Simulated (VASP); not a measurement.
# Lu3NbNi16Sn4 (a cell with a defect) in VASP: relaxation of the atoms with PBEsol

Aim: the relaxation of the atoms of Lu3NbNi16Sn4 (a cell with a defect) with PBEsol.

Program: VASP 6.6.1. These are calculated values, not measurements. Logs are shortened: lines on timing, memory, paths and dates and some standing lists are left out, and cuts for length are marked.

## (1) The cell of the first run

The cell holds a defect, 24 atoms: a = 6.897 Å, b = 6.897 Å, c = 6.897 Å, α = 90.00°, β = 90.00°, γ = 90.00°.

## (2) Relaxation of the atoms, PBEsol

File INCAR:

```
SYSTEM = Lu3NbNi16Sn4
PREC     = Accurate       ! precision mode
ENCUT    = 520            ! plane-wave cutoff, eV
EDIFF    = 1E-6           ! SCF threshold, eV
ISMEAR   = 0              ! smearing method
SIGMA    = 0.05           ! smearing width, eV
LREAL    = Auto         
LASPH    = .True.         ! aspherical terms in the spheres
NELM     = 60             ! most SCF steps
ALGO     = Normal         ! electronic algorithm
ISIF     = 2              ! what is computed and relaxed
LWAVE    = .False.        ! write WAVECAR
LCHARG   = .False.        ! write CHGCAR
GGA      = PS             ! functional
IBRION   = 2              ! ionic algorithm
NSW      = 60             ! ionic steps
EDIFFG   = -0.03          ! ionic threshold
LUSENCCL = .False.
```

File KPOINTS:

```
regular mesh
0
Gamma
  3 3 3
  0 0 0
```

File POSCAR:

```
Lu3NbNi16Sn4
1.0
    6.8967034337      0.0000000000      0.0000000000
    0.0000000000     -6.8967034337      0.0000000000
    0.0000000000      0.0000000000     -6.8967034337
Nb Lu Ni Sn
1 3 16 4
Direct
    0.0000000000      0.0000000000      0.0000000000
    0.5000000000      0.5000000000      0.0000000000
    0.5000000000      0.0000000000      0.5000000000
    0.0000000000      0.5000000000      0.5000000000
    0.6247330047      0.1247330047      0.8752669953
    0.1247330047      0.6247330047      0.8752669953
    0.1247330047      0.1247330047      0.3752669953
    0.6247330047      0.6247330047      0.3752669953
    0.6247330047      0.8752669953      0.1247330047
    0.1247330047      0.3752669953      0.1247330047
    0.1247330047      0.8752669953      0.6247330047
    0.6247330047      0.3752669953      0.6247330047
    0.3752669953      0.1247330047      0.1247330047
    0.8752669953      0.6247330047      0.1247330047
    0.8752669953      0.1247330047      0.6247330047
    0.3752669953      0.6247330047      0.6247330047
    0.3752669953      0.8752669953      0.8752669953
    0.8752669953      0.3752669953      0.8752669953
    0.8752669953      0.8752669953      0.3752669953
    0.3752669953      0.3752669953      0.3752669953
    0.7500000000      0.7500000000      0.7500000000
    0.2500000000      0.2500000000      0.7500000000
    0.2500000000      0.7500000000      0.2500000000
    0.7500000000      0.2500000000      0.2500000000
```

Potentials or basis: VASP PAW PBE potentials, release 64 (Nb_sv, Lu, Ni, Sn_d).

Command:

```
> cat potpaw_PBE.64/Nb_sv/POTCAR potpaw_PBE.64/Lu/POTCAR potpaw_PBE.64/Ni/POTCAR potpaw_PBE.64/Sn_d/POTCAR > POTCAR
> mpirun -np 1 vasp_std > vasp.out
```

OUTCAR:

```text
SYSTEM = Lu3NbNi16Sn4
   PREC = Accurate
   ENCUT = 520
   EDIFF = 1E-6
   ISMEAR = 0
   LREAL = Auto
   LASPH = .True.
   NELM = 60
   ISIF = 2
   GGA = PS
   IBRION = 2
   NSW = 60
   EDIFFG = -0.03

 ion  position               nearest neighbor table
   1  0.000  0.000  0.000-   5 2.86   6 2.86   7 2.86   9 2.86  10 2.86  11 2.86  13 2.86  14 2.86
                            15 2.86  17 2.86  18 2.86  19 2.86  21 2.99  22 2.99  23 2.99  24 2.99
   2  0.500  0.500  0.000-   5 2.86   6 2.86   8 2.86   9 2.86  10 2.86  12 2.86  13 2.86  14 2.86
                            16 2.86  17 2.86  18 2.86  20 2.86  21 2.99  22 2.99  23 2.99  24 2.99
   3  0.500  0.000  0.500-   5 2.86   7 2.86   8 2.86   9 2.86  11 2.86  12 2.86  13 2.86  15 2.86
                            16 2.86  17 2.86  19 2.86  20 2.86  21 2.99  22 2.99  23 2.99  24 2.99
   4  0.000  0.500  0.500-   6 2.86   7 2.86   8 2.86  10 2.86  11 2.86  12 2.86  14 2.86  15 2.86
                            16 2.86  18 2.86  19 2.86  20 2.86  21 2.99  22 2.99  23 2.99  24 2.99
   5  0.625  0.125  0.875-   9 2.43  13 2.43  17 2.43  15 2.44  12 2.44  18 2.44  21 2.86  22 2.86
                            24 2.86   1 2.86   2 2.86   3 2.86
   6  0.125  0.625  0.875-  10 2.43  14 2.43  18 2.43  16 2.44  17 2.44  11 2.44  21 2.86  22 2.86
                            23 2.86   1 2.86   2 2.86   4 2.86
   7  0.125  0.125  0.375-  11 2.43  15 2.43  19 2.43  10 2.44  13 2.44  20 2.44  22 2.86  23 2.86
                            24 2.86   1 2.86   3 2.86   4 2.86
   8  0.625  0.625  0.375-  12 2.43  16 2.43  20 2.43   9 2.44  19 2.44  14 2.44  21 2.86  23 2.86
                            24 2.86   2 2.86   3 2.86   4 2.86
   9  0.625  0.875  0.125-   5 2.43  13 2.43  17 2.43  14 2.44   8 2.44  19 2.44  21 2.86  23 2.86
[... 17 lines left out ...]
  18  0.875  0.375  0.875-   6 2.43  10 2.43  14 2.43  12 2.44   5 2.44  15 2.44  21 2.86  22 2.86
                            24 2.86   1 2.86   2 2.86   4 2.86
  19  0.875  0.875  0.375-   7 2.43  11 2.43  15 2.43   8 2.44  14 2.44   9 2.44  21 2.86  23 2.86
                            24 2.86   1 2.86   3 2.86   4 2.86
  20  0.375  0.375  0.375-   8 2.43  12 2.43  16 2.43   7 2.44  13 2.44  10 2.44  22 2.86  23 2.86
                            24 2.86   2 2.86   3 2.86   4 2.86
  21  0.750  0.750  0.750-   5 2.86   6 2.86   8 2.86   9 2.86  11 2.86  12 2.86  14 2.86  15 2.86
                            16 2.86  17 2.86  18 2.86  19 2.86   1 2.99   2 2.99   3 2.99   4 2.99
  22  0.250  0.250  0.750-   5 2.86   6 2.86   7 2.86  10 2.86  11 2.86  12 2.86  13 2.86  15 2.86
                            16 2.86  17 2.86  18 2.86  20 2.86   1 2.99   2 2.99   3 2.99   4 2.99
  23  0.250  0.750  0.250-   6 2.86   7 2.86   8 2.86   9 2.86  10 2.86  11 2.86  13 2.86  14 2.86
                            16 2.86  17 2.86  19 2.86  20 2.86   1 2.99   2 2.99   3 2.99   4 2.99
  24  0.750  0.250  0.250-   5 2.86   7 2.86   8 2.86   9 2.86  10 2.86  12 2.86  13 2.86  14 2.86
                            15 2.86  18 2.86  19 2.86  20 2.86   1 2.99   2 2.99   3 2.99   4 2.99

  LATTYP: Found a simple cubic cell.
 ALAT       =     6.8967034337

  Lattice vectors:

 A1 = (   6.8967034337,   0.0000000000,   0.0000000000)
 A2 = (   0.0000000000,  -6.8967034337,   0.0000000000)
 A3 = (   0.0000000000,   0.0000000000,  -6.8967034337)

Analysis of symmetry for initial positions (statically):
=====================================================================
 Subroutine PRICEL returns:
[... 171 lines left out ...]
   GGA     = PS    functional components
   LHFCALC =     F    Hartree Fock is set to
   AEXX    =    0.0000 exact exchange contribution
   IVDW    =     0    specifies the selected vdW correction
   LEPSILON=     F    determine dielectric tensor
   LRPA    =     F    only Hartree local field effects (RPA)
 conjugate gradient relaxation of ions
 non-spin polarized calculation
 Gauss-broadening in eV      SIGMA  =   0.05
  energy-cutoff  :      520.00
  volume of cell :      328.04
 maximum number of plane-waves:      8840
 NGX is ok and might be reduce to    54
   NGX = 25   NGY = 25   NGZ = 25

--------------------------------------- Ionic step        1  -------------------------------------------

 number of electron     303.9999713 magnetization

 Free energy of the ion-electron system (eV)
  ---------------------------------------------------
  ext. energy  EPLUGINS =         0.00000000
  ---------------------------------------------------
  free energy    TOTEN  =      -150.03746068 eV

  energy without entropy =     -150.01750490  energy(sigma->0) =     -150.02748279

------------------------ aborting loop because EDIFF is reached ----------------------------------------

  FORCE on cell =-STRESS in cart. coord.  units (eV):
  Direction    XX          YY          ZZ          XY          YZ          ZX
  --------------------------------------------------------------------------------------
  -------------------------------------------------------------------------------------
  Total       -5.8016139     -5.8016139     -5.8016139      0.0000000      0.0000000     -0.0000000
  in kB      -28.3357525    -28.3357525    -28.3357525      0.0000000      0.0000000     -0.0000000
  external PRESSURE =     -28.3357525 kB  Pullay stress =       0.0000000 kB
[... 277 lines left out ...]
--------------------------------------- Ionic step        6  -------------------------------------------

 number of electron     304.0000029 magnetization

 Free energy of the ion-electron system (eV)
  ---------------------------------------------------
  ext. energy  EPLUGINS =         0.00000000
  ---------------------------------------------------
  free energy    TOTEN  =      -150.18464656 eV

  energy without entropy =     -150.16300906  energy(sigma->0) =     -150.17382781

 E-fermi :   9.1690     XC(G=0): -13.0157

 val. band max:        9.1574793756   @ k =   0.3333   0.3333   0.3333
 cond. band min:       9.2063863499   @ k =   0.3333   0.3333   0.3333
 fundamental gap:      0.0489069744
 Fermi energy:         9.1690034854

 k-point     1 :       0.0000    0.0000    0.0000
  band No.  band energies     occupation
      1     -46.3627      2.00000
      2     -46.3625      2.00000
      3     -46.3625      2.00000
      4     -46.2621      2.00000
      5     -22.3401      2.00000
      6     -22.3401      2.00000
[... 657 lines left out ...]
    163      11.0324      0.00000
    164      11.0527      0.00000
 [bands above 164 left out]

------------------------ aborting loop because EDIFF is reached ----------------------------------------

  FORCE on cell =-STRESS in cart. coord.  units (eV):
  Direction    XX          YY          ZZ          XY          YZ          ZX
  --------------------------------------------------------------------------------------
  -------------------------------------------------------------------------------------
  Total       -5.3886961     -5.3886961     -5.3886961      0.0000000      0.0000000     -0.0000000
  in kB      -26.3190145    -26.3190145    -26.3190145      0.0000000      0.0000000     -0.0000000
  external PRESSURE =     -26.3190145 kB  Pullay stress =       0.0000000 kB
[... 39 lines left out ...]
  FREE ENERGIE OF THE ION-ELECTRON SYSTEM (eV)
  ---------------------------------------------------
  free  energy   TOTEN  =      -150.1846465557 eV

  energy  without entropy=     -150.1630090571  energy(sigma->0) =     -150.17382781

 reached required accuracy - stopping structural energy minimisation
```

OSZICAR:

```text
N       E                     dE             d eps       ncg     rms          rms(c)
DAV:   1     0.416151903124E+04    0.41615E+04   -0.10453E+05  2212   0.429E+03
DAV:   2     0.924132979710E+03   -0.32374E+04   -0.30094E+04  1766   0.105E+03
DAV:   3    -0.194111227021E+01   -0.92607E+03   -0.87401E+03  1456   0.377E+02
DAV:   4    -0.156518429733E+03   -0.15458E+03   -0.14458E+03  1570   0.148E+02
[... 68 lines left out ...]
DAV:   4    -0.150184657960E+03    0.55924E-04   -0.10381E-04  1672   0.152E-01    0.351E-02
DAV:   5    -0.150184652846E+03    0.51133E-05   -0.27162E-05  1560   0.372E-02    0.287E-02
DAV:   6    -0.150184650528E+03    0.23180E-05   -0.11803E-05  1496   0.333E-02    0.203E-02
DAV:   7    -0.150184646640E+03    0.38888E-05   -0.65228E-06  1472   0.162E-02    0.344E-03
DAV:   8    -0.150184646556E+03    0.83857E-07   -0.67067E-07   782   0.548E-03
   6 F= -.15018465E+03 E0= -.15017383E+03  d E =-.537488E-03
```

Wall time 12 min (1 × NVIDIA H100 80GB with 1 thread of AMD EPYC 7R13 (Zen 3), shared host); peak memory 1.5 GiB.

What came out:

* Free energy: -150.1846 eV
* Energy gained by relaxing: 6.1 meV/atom
* Ionic steps: 6
* Pressure after relaxing: -2.6 GPa
* Largest force after relaxing: 0.015 eV/Å
* Band gap on the k mesh: zero (bands 152 and 153 overlap by 0.14 eV)

Forces on the atoms (eV/Å):
```
Nb   0.000  0.000  0.000
Lu   0.000  0.000  0.000
Lu   0.000  0.000  0.000
Lu   0.000  0.000  0.000
Ni   0.000  0.002 -0.002
Ni  -0.002  0.000 -0.002
Ni  -0.002  0.002  0.000
Ni   0.001 -0.001  0.001
Ni   0.000 -0.002  0.002
Ni  -0.002  0.000  0.002
Ni  -0.002 -0.002  0.000
Ni   0.001  0.001 -0.001
Ni   0.000  0.002  0.002
Ni   0.002  0.000  0.002
Ni   0.002  0.002  0.000
Ni  -0.001 -0.001 -0.001
Ni   0.000 -0.002 -0.002
Ni   0.002  0.000 -0.002
Ni   0.002 -0.002  0.000
Ni  -0.001  0.001  0.001
Sn  -0.009  0.009  0.009
Sn   0.009 -0.009  0.009
Sn   0.009  0.009 -0.009
Sn  -0.009 -0.009 -0.009
```

The path:
| step | energy change (eV) | largest force (eV/Å) | pressure (GPa) |
| --- | --- | --- | --- |
| 1 | 0.0000 | 0.4253 | -2.83 |
| 2 | -0.0976 | 0.2381 | -2.83 |
| 3 | -0.1332 | 0.2095 | -2.60 |
| 4 | -0.1463 | 0.0500 | -2.63 |
| 5 | -0.1466 | 0.0495 | -2.63 |
| 6 | -0.1472 | 0.0153 | -2.63 |

Final structure:
```
Nb Lu Ni Sn
1.0
     6.89670    0.00000    0.00000
     0.00000   -6.89670    0.00000
     0.00000    0.00000   -6.89670
Nb Lu Ni Sn
1 3 16 4
Direct
  0.00000 0.00000 0.00000
  0.50000 0.50000 0.00000
  0.50000 0.00000 0.50000
  0.00000 0.50000 0.50000
  0.63056 0.12222 0.87778
  0.12222 0.63056 0.87778
  0.12222 0.12222 0.36944
  0.62577 0.62577 0.37423
  0.63056 0.87778 0.12222
  0.12222 0.36944 0.12222
  0.12222 0.87778 0.63056
  0.62577 0.37423 0.62577
  0.36944 0.12222 0.12222
  0.87778 0.63056 0.12222
  0.87778 0.12222 0.63056
  0.37423 0.62577 0.62577
  0.36944 0.87778 0.87778
  0.87778 0.36944 0.87778
  0.87778 0.87778 0.36944
  0.37423 0.37423 0.37423
  0.75321 0.75321 0.75321
  0.24679 0.24679 0.75321
  0.24679 0.75321 0.24679
  0.75321 0.24679 0.24679
```

Levels at points of the mesh, in eV from the Fermi level:
```csv
k point,band 148,band 149,band 150,band 151,band 152,band 153,band 154,band 155
"(0.00, 0.00, 0.00)",-0.46,-0.06,-0.06,0.04,0.04,0.04,0.20,0.47
```

Caveat: the PAW data sets were made with another functional, which shifts forces and pressure a little; spin-orbit coupling is left out, which moves the levels of the heavy elements. Spin polarisation is off, so any magnetic state and its effect on volume and gap are missing.

The gap in the log of VASP goes by the Fermi energy; the results here count the filled bands.